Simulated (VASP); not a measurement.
# GdCd (Pm-3m) in VASP: notebook, part 2 of 3

VASP 6.6.1. The steps go on from the part before.

**3. Single point, PBEsol, collinear spin, ferromagnetic start**

This run uses another cell than the first one, of 25.51 Å³/atom.

INCAR reads:

```
SYSTEM = GdCd
PREC = Accurate
ENCUT = 520
EDIFF = 1E-6
ISMEAR = -1
SIGMA = 0.1
LREAL = .FALSE.
LASPH = .TRUE.
NELM = 150
ALGO = Normal
ISIF = 2
LWAVE = .FALSE.
LCHARG = .FALSE.
ISPIN = 2
MAGMOM = 7 0
LORBIT = 11
LMAXMIX = 6
GGA = PS
NBANDS = 26
```

KPOINTS reads:

```
Automatic mesh
0
G
  8 8 8
  0 0 0
```

POSCAR reads:

```
GdCd
1.0
    3.7087755416      0.0000000000      0.0000000000
    0.0000000000      3.7087755416      0.0000000000
    0.0000000000      0.0000000000      3.7087755416
Gd Cd
1 1
Direct
    0.5000000000      0.5000000000      0.5000000000
    0.0000000000      0.0000000000      0.0000000000
```

Potentials or basis: VASP PAW PBE potentials, release 64 (Gd, Cd).

Started as:

```sh
> cat potpaw_PBE.64/Gd/POTCAR potpaw_PBE.64/Cd/POTCAR > POTCAR
> mpirun -np 1 vasp_std > vasp.out
```

Run time: 2.5 min. Hardware: 1 thread of Intel Xeon Platinum 8488C (Sapphire Rapids), shared host; peak memory 0.23 GiB.

It converged, with:

- Free energy: -13.9886 eV
- Pressure: 0.3 GPa
- Net moment: 7.45 μB per cell
- Site moments: Gd +6.91; Cd +0.01 μB
- Valence electrons inside the program's atomic spheres: Gd 15.19; Cd 10.40

Levels at points of the mesh, in eV from the Fermi level:
Spin up:
| k point | band 15 | band 16 | band 17 | band 18 | band 19 | band 20 | band 21 | band 22 | band 23 | band 24 |
| --- | --- | --- | --- | --- | --- | --- | --- | --- | --- | --- |
| (0.00, 0.00, 0.00) | -4.60 | -4.60 | -4.57 | -0.28 | -0.28 | 3.97 | 3.97 | 3.97 | 4.79 | 4.79 |
| (0.50, 0.00, 0.00) | -4.55 | -4.55 | -3.72 | -3.62 | -0.14 | 1.09 | 1.09 | 3.92 | 5.16 | 8.15 |
| (0.50, 0.50, 0.00) | -4.55 | -4.55 | -3.79 | -0.13 | -0.13 | -0.10 | 2.63 | 2.63 | 5.19 | 6.63 |
| (0.50, 0.50, 0.50) | -4.55 | -4.55 | -2.02 | -2.02 | -2.02 | 0.19 | 5.21 | 5.21 | 5.21 | 5.34 |
Spin down:
| k point | band 7 | band 8 | band 9 | band 10 | band 11 | band 12 | band 13 | band 14 | band 15 | band 16 |
| --- | --- | --- | --- | --- | --- | --- | --- | --- | --- | --- |
| (0.00, 0.00, 0.00) | -8.44 | -8.44 | -8.44 | -6.64 | 0.58 | 0.58 | 0.58 | 0.58 | 0.58 | 0.58 |
| (0.50, 0.00, 0.00) | -8.48 | -8.42 | -8.40 | -3.50 | -3.04 | 0.53 | 0.58 | 0.63 | 0.63 | 0.68 |
| (0.50, 0.50, 0.00) | -8.57 | -8.57 | -8.20 | -3.52 | -0.03 | -0.03 | 0.56 | 0.59 | 0.59 | 0.71 |
| (0.50, 0.50, 0.50) | -8.55 | -8.20 | -8.20 | -1.56 | -1.56 | -1.56 | -0.66 | 0.61 | 0.61 | 0.61 |

Caveat: the PAW data sets were made with another functional, which shifts forces and pressure a little; spin-orbit coupling is left out, which moves the levels of the heavy elements; semilocal functionals describe open f shells poorly, which spoils levels, moments and volumes.

**4. Single point, PBEsol, collinear spin, ferromagnetic start**

This run uses another cell than the first one, of 26.04 Å³/atom.

Edit INCAR of step 3 so:

```diff
@@ -12,3 +12,3 @@
 LWAVE = .FALSE.
-LCHARG = .FALSE.
+LCHARG = .TRUE.
 ISPIN = 2
@@ -18,2 +18,4 @@
 GGA = PS
+LELF = .TRUE.
+LVHAR = .TRUE.
 NBANDS = 26
```

KPOINTS reads:

```
regular mesh
0
G
  8 8 8
  0 0 0
```

POSCAR reads:

```
GdCd
1.0
    3.7343541122      0.0000000000      0.0000000000
    0.0000000000      3.7343541122      0.0000000000
    0.0000000000      0.0000000000      3.7343541122
Gd Cd
1 1
Direct
    0.5000000000      0.5000000000      0.5000000000
    0.0000000000      0.0000000000      0.0000000000
```

Started as:

```sh
> cat potpaw_PBE.64/Gd/POTCAR potpaw_PBE.64/Cd/POTCAR > POTCAR
> mpirun -np 1 vasp_std > vasp.out
```

It took 83 s on 1 thread of Intel Xeon Platinum 8488C (Sapphire Rapids), shared host; peak memory 0.23 GiB.

It converged, with:

```yaml
Free_energy: -13.9884 eV
Pressure: -0.7 GPa
Net_moment: 7.44 μB per cell
Site_moments: Gd +6.90; Cd +0.01 μB
Valence_electrons_inside_the_program's_atomic_spheres: Gd 15.18; Cd 10.39
```

Levels at points of the mesh, in eV from the Fermi level:
Spin up:
```tsv
k point	band 15	band 16	band 17	band 18	band 19	band 20	band 21	band 22	band 23	band 24
(0.00, 0.00, 0.00)	-4.62	-4.62	-4.59	-0.26	-0.26	3.89	3.89	3.89	4.70	4.70
(0.50, 0.00, 0.00)	-4.57	-4.57	-3.72	-3.58	-0.11	1.08	1.08	3.84	5.05	8.06
(0.50, 0.50, 0.00)	-4.58	-4.57	-3.74	-0.15	-0.15	-0.11	2.58	2.58	5.08	6.45
(0.50, 0.50, 0.50)	-4.58	-4.58	-1.96	-1.96	-1.96	0.12	5.08	5.08	5.08	5.23
```
Spin down:
```
           k point  band 7  band 8  band 9  band 10  band 11  band 12  band 13  band 14  band 15  band 16
(0.00, 0.00, 0.00)   -8.41   -8.41   -8.41    -6.56     0.55     0.55     0.55     0.56     0.56     0.56
(0.50, 0.00, 0.00)   -8.46   -8.39   -8.37    -3.50    -3.00     0.51     0.56     0.60     0.60     0.65
(0.50, 0.50, 0.00)   -8.54   -8.54   -8.18    -3.48    -0.04    -0.04     0.54     0.57     0.57     0.68
(0.50, 0.50, 0.50)   -8.52   -8.18   -8.18    -1.50    -1.50    -1.50    -0.68     0.59     0.59     0.59
```

Caveat: the PAW data sets were made with another functional, which shifts forces and pressure a little; spin-orbit coupling is left out, which moves the levels of the heavy elements; semilocal functionals describe open f shells poorly, which spoils levels, moments and volumes.

**5. Single point, PBEsol, collinear spin, ferromagnetic start**

This run uses another cell than the first one, of 26.57 Å³/atom.

INCAR reads:

```
PREC     = Accurate       # precision mode
ENCUT    = 520            # plane-wave cutoff, eV
EDIFF    = 1E-7           # SCF threshold, eV
ISMEAR   = -1             # smearing method
SIGMA    = 0.1            # smearing width, eV
LREAL    = False          # projectors in reciprocal space
LASPH    = True           # aspherical terms in the spheres
NELM     = 150            # most SCF steps
ALGO     = Normal         # electronic algorithm
ISIF     = 2              # what is computed and relaxed
LWAVE    = False          # write WAVECAR
LCHARG   = False          # write CHGCAR
ISPIN    = 2              # spin polarisation
MAGMOM   = 7 0            # initial moments
LORBIT   = 11             # projections on sites
LMAXMIX  = 6              # l up to which the mixer works
GGA      = PS             # functional
NBANDS   = 26             # bands
```

KPOINTS reads:

```
Automatic mesh
0
Gamma
  8 8 8
```

POSCAR reads:

```
GdCd
1.0
    3.7595870000      0.0000000000      0.0000000000
    0.0000000000      3.7595870000      0.0000000000
    0.0000000000      0.0000000000      3.7595870000
Gd Cd
1 1
Direct
    0.5000000000      0.5000000000      0.5000000000
    0.0000000000      0.0000000000      0.0000000000
```

Potentials or basis: VASP PAW PBE potentials, release 64 (Gd, Cd).

Started as:

```sh
> cat potpaw_PBE.64/Gd/POTCAR potpaw_PBE.64/Cd/POTCAR > POTCAR
> mpirun -np 1 vasp_std > vasp.out
```

OUTCAR:

```text
PREC = Accurate
   ENCUT = 520
   EDIFF = 1E-7
   ISMEAR = -1
   LREAL = False
   LASPH = True
   NELM = 150
   ISIF = 2
   ISPIN = 2
   LORBIT = 11
   GGA = PS

 ion  position               nearest neighbor table
   1  0.500  0.500  0.500-   2 3.26   2 3.26   2 3.26   2 3.26   2 3.26   2 3.26   2 3.26   2 3.26

   2  0.000  0.000  0.000-   1 3.26   1 3.26   1 3.26   1 3.26   1 3.26   1 3.26   1 3.26   1 3.26

  LATTYP: Found a simple cubic cell.
 ALAT       =     3.7595870000

[... 1610 lines left out ...]

 VOLUME and BASIS-vectors are now :
 -----------------------------------------------------------------------------
  energy-cutoff  :      520.00
  volume of cell :       53.14
      direct lattice vectors                 reciprocal lattice vectors
     3.759587000  0.000000000  0.000000000     0.265986663  0.000000000  0.000000000
     0.000000000  3.759587000  0.000000000     0.000000000  0.265986663  0.000000000
     0.000000000  0.000000000  3.759587000     0.000000000  0.000000000  0.265986663

 POSITION                                       TOTAL-FORCE (eV/Angst)
 -----------------------------------------------------------------------------------
      1.87979      1.87979      1.87979         0.000000      0.000000      0.000000
      0.00000      0.00000      0.00000         0.000000      0.000000      0.000000
 -----------------------------------------------------------------------------------
    total drift:                                0.000000      0.000000      0.000000

  FREE ENERGIE OF THE ION-ELECTRON SYSTEM (eV)
  ---------------------------------------------------
  free  energy   TOTEN  =       -13.9810337746 eV

  energy  without entropy=      -13.8942202822  energy(sigma->0) =      -13.93762703

 total charge

# of ion       s       p       d       f       tot
--------------------------------------------------
    1        2.044   5.574   0.518   7.032  15.168
    2        0.603   0.345   9.434   0.000  10.382
--------------------------------------------------
tot          2.647   5.919   9.952   7.032  25.550

 magnetization (x)

# of ion       s       p       d       f       tot
--------------------------------------------------
    1        0.001  -0.059   0.181   6.763   6.886
    2       -0.020   0.021   0.010   0.000   0.010
--------------------------------------------------
tot         -0.019  -0.038   0.190   6.763   6.896
```

stdout:

```text
POSCAR found type information on POSCAR GdCd
 POSCAR found :  2 types and       2 ions
 scaLAPACK will be used
 -----------------------------------------------------------------------------
|                                                                             |
|                                                                             |
|     You enforced a specific xc type in the INCAR file but a different       |
|     I HOPE YOU KNOW WHAT YOU ARE DOING!                                     |
|                                                                             |
 -----------------------------------------------------------------------------

 LDA part: xc-table for (Slater+PW92), standard interpolation
 POSCAR, INCAR and KPOINTS ok, starting setup
 FFT: planning ... GRIDC
 FFT: planning ... GRID_SOFT
 FFT: planning ... GRID
 WAVECAR not read
 entering main loop
```

It took 1.7 min on 1 thread of Intel Xeon Platinum 8488C (Sapphire Rapids), shared host; peak memory 0.24 GiB.

What came out:

| Quantity | Value |
| --- | --- |
| Free energy | -13.9810 eV |
| Pressure | -1.7 GPa |
| Net moment | 7.42 μB per cell |
| Site moments | Gd +6.89; Cd +0.01 μB |
| Valence electrons inside the program's atomic spheres | Gd 15.17; Cd 10.38 |

Levels at points of the mesh, in eV from the Fermi level:
Spin up:
```csv
k point,band 15,band 16,band 17,band 18,band 19,band 20,band 21,band 22,band 23,band 24
"(0.00, 0.00, 0.00)",-4.63,-4.63,-4.61,-0.24,-0.24,3.81,3.81,3.81,4.61,4.61
"(0.50, 0.00, 0.00)",-4.59,-4.59,-3.72,-3.53,-0.08,1.08,1.08,3.77,4.94,7.97
"(0.50, 0.50, 0.00)",-4.59,-4.58,-3.70,-0.17,-0.17,-0.13,2.53,2.53,4.97,6.27
"(0.50, 0.50, 0.50)",-4.59,-4.59,-1.91,-1.91,-1.91,0.06,4.95,4.95,4.95,5.11
```
Spin down:
| k point | band 7 | band 8 | band 9 | band 10 | band 11 | band 12 | band 13 | band 14 | band 15 | band 16 |
| --- | --- | --- | --- | --- | --- | --- | --- | --- | --- | --- |
| (0.00, 0.00, 0.00) | -8.39 | -8.39 | -8.39 | -6.49 | 0.53 | 0.53 | 0.53 | 0.54 | 0.54 | 0.54 |
| (0.50, 0.00, 0.00) | -8.43 | -8.37 | -8.35 | -3.51 | -2.97 | 0.49 | 0.54 | 0.58 | 0.58 | 0.63 |
| (0.50, 0.50, 0.00) | -8.51 | -8.51 | -8.17 | -3.44 | -0.06 | -0.06 | 0.52 | 0.55 | 0.55 | 0.65 |
| (0.50, 0.50, 0.50) | -8.50 | -8.16 | -8.16 | -1.45 | -1.45 | -1.45 | -0.70 | 0.56 | 0.56 | 0.56 |

Caveat: the PAW data sets were made with another functional, which shifts forces and pressure a little; spin-orbit coupling is left out, which moves the levels of the heavy elements; semilocal functionals describe open f shells poorly, which spoils levels, moments and volumes. The state reached can hang on the start; a lower one may exist.

(Part 2 of 3 ends here.)
